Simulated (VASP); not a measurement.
# LaAl2 (Fd-3m) in VASP: single point with PBEsol

Aim: the single point of LaAl2 with PBEsol.

All numbers are computed with VASP 6.6.1; they aren't measurements. Logs are shortened: lines on timing, memory, paths and dates and some standing lists are left out, and cuts for length are marked.

## (1) Starting point

The structure is cubic, space group Fd-3m (No. 227). The conventional cell has a = 8.129 Å, b = 8.129 Å, c = 8.129 Å, α = 90.00°, β = 90.00°, γ = 90.00°. Around La (site symmetry -43m) lie 12 Al at 3.37 Å and 4 La at 3.52 Å. Al (site symmetry -3m) has 6 Al at 2.87 Å as nearest neighbours.

The cell comes from a database or a generator and needn't be the stable form of this composition.

## (2) Single point, PBEsol

INCAR reads:

```
PREC = Accurate ; ENCUT = 520
EDIFF = 1E-6 ; ISMEAR = 0
SIGMA = 0.1 ; LREAL = F
LASPH = T ; NELM = 100
ALGO = Normal ; ISIF = 2
LWAVE = F ; LCHARG = F
GGA = PS ; NBANDS = 26
```

KPOINTS reads:

```
Automatic mesh
0
Gamma
  4 4 4
```

POSCAR reads:

```
LaAl2
1.0
    0.0000000000      4.0644642176      4.0644642176
    4.0644642176      0.0000000000      4.0644642176
    4.0644642176      4.0644642176      0.0000000000
La Al
2 4
Direct
    0.0000000000      0.0000000000      0.0000000000
    0.2500000000      0.2500000000      0.2500000000
    0.6250000000      0.6250000000      0.6250000000
    0.1250000000      0.6250000000      0.6250000000
    0.6250000000      0.1250000000      0.6250000000
    0.6250000000      0.6250000000      0.1250000000
```

Potentials or basis: VASP PAW PBE potentials, release 64 (La, Al).

Command:

```
$ cat potpaw_PBE.64/La/POTCAR potpaw_PBE.64/Al/POTCAR > POTCAR
$ mpirun -np 1 vasp_std > vasp.out
```

OUTCAR:

```text
PREC = Accurate
   ENCUT = 520
   EDIFF = 1E-6
   ISMEAR = 0
   LREAL = F
   LASPH = T
   NELM = 100
   ISIF = 2
   GGA = PS

 ion  position               nearest neighbor table
   1  0.000  0.000  0.000-   3 3.37   3 3.37   3 3.37   4 3.37   5 3.37   6 3.37   6 3.37   4 3.37
                             5 3.37   5 3.37   4 3.37   6 3.37   2 3.52   2 3.52   2 3.52   2 3.52
   2  0.250  0.250  0.250-   4 3.37   5 3.37   6 3.37   3 3.37   3 3.37   3 3.37   4 3.37   4 3.37
                             6 3.37   5 3.37   5 3.37   6 3.37   1 3.52   1 3.52   1 3.52   1 3.52
   3  0.625  0.625  0.625-   4 2.87   5 2.87   6 2.87   6 2.87   5 2.87   4 2.87   1 3.37   2 3.37
                             1 3.37   2 3.37   1 3.37   2 3.37
   4  0.125  0.625  0.625-   3 2.87   6 2.87   5 2.87   3 2.87   5 2.87   6 2.87   1 3.37   2 3.37
                             2 3.37   1 3.37   2 3.37   1 3.37
   5  0.625  0.125  0.625-   3 2.87   6 2.87   3 2.87   4 2.87   6 2.87   4 2.87   1 3.37   2 3.37
                             1 3.37   2 3.37   1 3.37   2 3.37
   6  0.625  0.625  0.125-   3 2.87   3 2.87   4 2.87   5 2.87   5 2.87   4 2.87   1 3.37   2 3.37
                             1 3.37   2 3.37   1 3.37   2 3.37

  LATTYP: Found a face centered cubic cell.
 ALAT       =     8.1289284352

  Lattice vectors:

 A1 = (   0.0000000000,   4.0644642176,   4.0644642176)
 A2 = (   4.0644642176,   0.0000000000,   4.0644642176)
 A3 = (   4.0644642176,   4.0644642176,   0.0000000000)

Analysis of symmetry for initial positions (statically):
=====================================================================
 Subroutine PRICEL returns:
 Original cell was already a primitive cell.

 Routine SETGRP: Setting up the symmetry group for a
 face centered cubic supercell.

 Subroutine GETGRP returns: Found 48 space group operations
 (whereof 24 operations were pure point group operations)
 out of a pool of 48 trial point group operations.

The static configuration has the point symmetry T_d .
 The point group associated with its full space group is O_h .

Analysis of symmetry for dynamics (positions and initial velocities):
=====================================================================
 Subroutine PRICEL returns:
 Original cell was already a primitive cell.

 Routine SETGRP: Setting up the symmetry group for a
 face centered cubic supercell.

 Subroutine GETGRP returns: Found 48 space group operations
 (whereof 24 operations were pure point group operations)
 out of a pool of 48 trial point group operations.

The dynamic configuration has the point symmetry T_d .
 The point group associated with its full space group is O_h .

 Subroutine INISYM returns: Found 48 space group operations
 (whereof 24 operations are pure point group operations),
 and found     1 'primitive' translations

----------------------------------------------------------------------------------------

                                     Primitive cell

  volume of cell :     134.2888

  direct lattice vectors                    reciprocal lattice vectors
     0.000000000  4.064464218  4.064464218    -0.123017444  0.123017444  0.123017444
     4.064464218  0.000000000  4.064464218     0.123017444 -0.123017444  0.123017444
     4.064464218  4.064464218  0.000000000     0.123017444  0.123017444 -0.123017444

  length of vectors
     5.748020420  5.748020420  5.748020420     0.213072464  0.213072464  0.213072464

  position of ions in fractional coordinates (direct lattice)
     0.000000000  0.000000000  0.000000000
     0.250000000  0.250000000  0.250000000
     0.625000000  0.625000000  0.625000000
     0.125000000  0.625000000  0.625000000
     0.625000000  0.125000000  0.625000000
     0.625000000  0.625000000  0.125000000

  ion indices of the primitive-cell ions
   primitive index   ion index
                 1           1
                 2           2
                 3           3
                 4           4
                 5           5
                 6           6

----------------------------------------------------------------------------------------

 KPOINTS: Automatic mesh

Automatic generation of k-mesh.
 Grid dimensions read from file:
 generate k-points for:    4    4    4

 Generating k-lattice:

  Cartesian coordinates                     Fractional coordinates (reciprocal lattice)
    -0.030754361  0.030754361  0.030754361     0.250000000  0.000000000  0.000000000
     0.030754361 -0.030754361  0.030754361     0.000000000  0.250000000  0.000000000
     0.030754361  0.030754361 -0.030754361     0.000000000  0.000000000  0.250000000

  Length of vectors
     0.053268116  0.053268116  0.053268116

  Shift w.r.t. Gamma in fractional coordinates (k-lattice)
     0.000000000  0.000000000  0.000000000

 Subroutine IBZKPT returns following result:
 ===========================================

 Found      8 irreducible k-points:

 Following reciprocal coordinates:
            Coordinates               Weight
  0.000000  0.000000  0.000000      1.000000
  0.250000  0.000000  0.000000      8.000000
  0.500000  0.000000  0.000000      4.000000
  0.250000  0.250000  0.000000      6.000000
  0.500000  0.250000  0.000000     24.000000
 -0.250000  0.250000  0.000000     12.000000
  0.500000  0.500000  0.000000      3.000000
 -0.250000  0.500000  0.250000      6.000000
   k-points           NKPTS =      8   k-points in BZ     NKDIM =      8   number of bands    NBANDS=     26
   number of dos      NEDOS =    301   number of ions     NIONS =      6
   total plane-waves  NPLWV = 110592
   dimension x,y,z NGX =    48 NGY =   48 NGZ =   48
   dimension x,y,z NGXF=    96 NGYF=   96 NGZF=   96
   ions per type =               2   4
   NGX,Y,Z   is equivalent  to a cutoff of  13.88, 13.88, 13.88 a.u.
   NGXF,Y,Z  is equivalent  to a cutoff of  27.77, 27.77, 27.77 a.u.
 SYSTEM =  unknown system
   PREC   = accura    normal or accurate (medium, high low for compatibility)
   ISTART =      0    job   : 0-new  1-cont  2-samecut
   ICHARG =      2    charge: 1-file 2-atom 10-const
   ISPIN  =      1    spin polarized calculation?
   LNONCOLLINEAR =      F non collinear calculations
   LSORBIT =      F    spin-orbit coupling
   LASPH  =      T    aspherical Exc in radial PAW
   ENCUT  =  520.0 eV  38.22 Ry    6.18 a.u.  10.69 10.69 10.69*2*pi/ulx,y,z
   NELM   =    100;   NELMIN=  2; NELMDL= -5     # of ELM steps
   EDIFF  = 0.1E-05   stopping-criterion for ELM
   LREAL  =      F    real-space projection
   EDIFFG = 0.1E-04   stopping-criterion for IOM
   NSW    =      0    number of steps for IOM
   IBRION =     -1    ionic relax: 0-MD 1-quasi-New 2-CG
   NFREE  =      0    steps in history (QN), initial steepest desc. (CG)
   ISIF   =      2    stress and relaxation
   ISYM   =      2    0-nonsym 1-usesym 2-fastsym
   POTIM  = 0.5000    time-step for ionic-motion
   TEBEG  =    0.0;   TEEND  =   0.0 temperature during run
   PSTRESS=    0.0 pullay stress
   NELECT =      34.0000    total number of electrons
   NUPDOWN=      -1.0000    fix difference up-down
   EMIN   =  10.00;   EMAX   =-10.00  energy-range for DOS
   EFERMI =   0.00;   METHOD = LEGACY
   ISMEAR =     0;   SIGMA  =   0.10  broadening in eV -4-tet -1-fermi 0-gaus
   EFERMI_NEDOS =   21; number of points for ismear=-14 and -15
   IALGO  =     38    algorithm
   IMIX   =      4    mixing-type and parameters
     AMIX     =   0.40;   BMIX     =  1.00
     AMIX_MAG =   1.60;   BMIX_MAG =  1.00
  volume/ion in A,a.u.               =      22.38       151.04
  Fermi-wavevector in a.u.,A,eV,Ry     =   1.035669  1.957131 14.593762  1.072611
  Thomas-Fermi vector in A             =   2.170024
   LORBIT       =      0    0 simple, 1 ext, 2 COOP (PROOUT), +10 PAW based schemes
   GGA     = PS    functional components
   LHFCALC =     F    Hartree Fock is set to
   AEXX    =    0.0000 exact exchange contribution
   IVDW    =     0    specifies the selected vdW correction
   LEPSILON=     F    determine dielectric tensor
   LRPA    =     F    only Hartree local field effects (RPA)
 non-spin polarized calculation
 Gauss-broadening in eV      SIGMA  =   0.10
  energy-cutoff  :      520.00
  volume of cell :      134.29
 maximum number of plane-waves:      3695
 NGX is ok and might be reduce to    48
   NGX = 21   NGY = 21   NGZ = 21

 number of electron      33.9999999 magnetization

 Free energy of the ion-electron system (eV)
  ---------------------------------------------------
  ext. energy  EPLUGINS =         0.00000000
  ---------------------------------------------------
  free energy    TOTEN  =       -30.07763517 eV

  energy without entropy =      -30.05016687  energy(sigma->0) =      -30.06390102

 E-fermi :   8.1414     XC(G=0): -10.1699

 val. band max:        7.9955329363   @ k =   0.5000   0.0000   0.0000
 cond. band min:       8.1713452377   @ k =  -0.2500   0.5000   0.2500
 fundamental gap:      0.1758123013
 Fermi energy:         8.1413793825

 k-point     1 :       0.0000    0.0000    0.0000
  band No.  band energies     occupation
      1     -24.4935      2.00000
      2     -24.2228      2.00000
      3      -8.4987      2.00000
      4      -8.4987      2.00000
      5      -8.4987      2.00000
      6      -7.9024      2.00000
[... 18 lines left out ...]
     25      10.0682      0.00000
     26      10.5542      0.00000

 k-point     2 :       0.2500    0.0000    0.0000
  band No.  band energies     occupation
      1     -24.4655      2.00000
      2     -24.2517      2.00000
      3      -8.5490      2.00000
      4      -8.5490      2.00000
      5      -8.5368      2.00000
      6      -7.8929      2.00000
[... 18 lines left out ...]
     25      10.1236      0.00000
     26      10.4553      0.00000

 k-point     3 :       0.5000    0.0000    0.0000
  band No.  band energies     occupation
      1     -24.4266      2.00000
      2     -24.2915      2.00000
      3      -8.5922      2.00000
      4      -8.5922      2.00000
      5      -8.5855      2.00000
      6      -7.8676      2.00000
[... 18 lines left out ...]
     25      10.1219      0.00000
     26      10.1714      0.00000

 k-point     4 :       0.2500    0.2500    0.0000
  band No.  band energies     occupation
      1     -24.4544      2.00000
      2     -24.2631      2.00000
      3      -8.6071      2.00000
      4      -8.6071      2.00000
      5      -8.4206      2.00000
      6      -8.0190      2.00000
[... 18 lines left out ...]
     25      10.0921      0.00000
     26      10.3870      0.00000

 k-point     5 :       0.5000    0.2500    0.0000
  band No.  band energies     occupation
      1     -24.4070      2.00000
      2     -24.3115      2.00000
      3      -8.6995      2.00000
      4      -8.6451      2.00000
      5      -8.3776      2.00000
      6      -8.0599      2.00000
[... 18 lines left out ...]
     25      10.1706      0.00000
     26      10.3357      0.00000

 k-point     6 :      -0.2500    0.2500    0.0000
  band No.  band energies     occupation
      1     -24.4266      2.00000
      2     -24.2915      2.00000
      3      -8.6918      2.00000
      4      -8.5931      2.00000
      5      -8.4373      2.00000
      6      -7.9885      2.00000
[... 18 lines left out ...]
     25      10.2061      0.00000
     26      10.2153      0.00000

 k-point     7 :       0.5000    0.5000    0.0000
  band No.  band energies     occupation
      1     -24.3594      2.00000
      2     -24.3594      2.00000
      3      -8.6922      2.00000
      4      -8.6922      2.00000
      5      -8.2358      2.00000
      6      -8.2358      2.00000
[... 18 lines left out ...]
     25      10.2506      0.00000
     26      10.3156      0.00000

 k-point     8 :      -0.2500    0.5000    0.2500
  band No.  band energies     occupation
      1     -24.3594      2.00000
      2     -24.3594      2.00000
      3      -8.7047      2.00000
      4      -8.7047      2.00000
      5      -8.2153      2.00000
      6      -8.2153      2.00000
[... 18 lines left out ...]
     25      10.1882      0.00000
     26      10.2644      0.00000

------------------------ aborting loop because EDIFF is reached ----------------------------------------

  FORCE on cell =-STRESS in cart. coord.  units (eV):
  Direction    XX          YY          ZZ          XY          YZ          ZX
  --------------------------------------------------------------------------------------
  -------------------------------------------------------------------------------------
  Total       -1.3152880     -1.3152880     -1.3152880     -0.0000000     -0.0000000     -0.0000000
  in kB      -15.6924782    -15.6924782    -15.6924782     -0.0000000     -0.0000000     -0.0000000
  external PRESSURE =     -15.6924782 kB  Pullay stress =       0.0000000 kB

 VOLUME and BASIS-vectors are now :
 -----------------------------------------------------------------------------
  energy-cutoff  :      520.00
  volume of cell :      134.29
      direct lattice vectors                 reciprocal lattice vectors
     0.000000000  4.064464218  4.064464218    -0.123017444  0.123017444  0.123017444
     4.064464218  0.000000000  4.064464218     0.123017444 -0.123017444  0.123017444
     4.064464218  4.064464218  0.000000000     0.123017444  0.123017444 -0.123017444

 POSITION                                       TOTAL-FORCE (eV/Angst)
 -----------------------------------------------------------------------------------
      0.00000      0.00000      0.00000        -0.000000     -0.000000     -0.000000
      2.03223      2.03223      2.03223         0.000000      0.000000      0.000000
      5.08058      5.08058      5.08058         0.000000     -0.000000     -0.000000
      5.08058      3.04835      3.04835         0.000000     -0.000000     -0.000000
      3.04835      5.08058      3.04835         0.000000     -0.000000     -0.000000
      3.04835      3.04835      5.08058         0.000000     -0.000000     -0.000000
 -----------------------------------------------------------------------------------
    total drift:                               -0.000000      0.000000     -0.000000

  FREE ENERGIE OF THE ION-ELECTRON SYSTEM (eV)
  ---------------------------------------------------
  free  energy   TOTEN  =       -30.0776351707 eV

  energy  without entropy=      -30.0501668664  energy(sigma->0) =      -30.06390102
```

It took 65 s on 1 thread of Intel Xeon Platinum 8488C (Sapphire Rapids), shared host; peak memory 0.32 GiB.

What came out:

- Free energy: -30.0776 eV
- Pressure: -1.6 GPa
- Band gap on the k mesh: none (metal or under the smearing width)

Levels at points of the mesh, in eV from the Fermi level:
| k point | band 13 | band 14 | band 15 | band 16 | band 17 | band 18 | band 19 | band 20 |
| --- | --- | --- | --- | --- | --- | --- | --- | --- |
| (0.00, 0.00, 0.00) | -2.99 | -2.43 | -2.43 | -2.03 | -2.03 | -2.03 | 1.17 | 1.91 |
| (0.50, 0.00, 0.00) | -2.86 | -1.70 | -1.70 | -0.15 | 0.06 | 0.06 | 1.13 | 1.13 |
| (0.50, 0.50, 0.00) | -2.68 | -2.68 | -0.58 | -0.58 | 0.42 | 0.42 | 0.43 | 0.43 |

Caveat: the PAW data sets were made with another functional, which shifts forces and pressure a little.
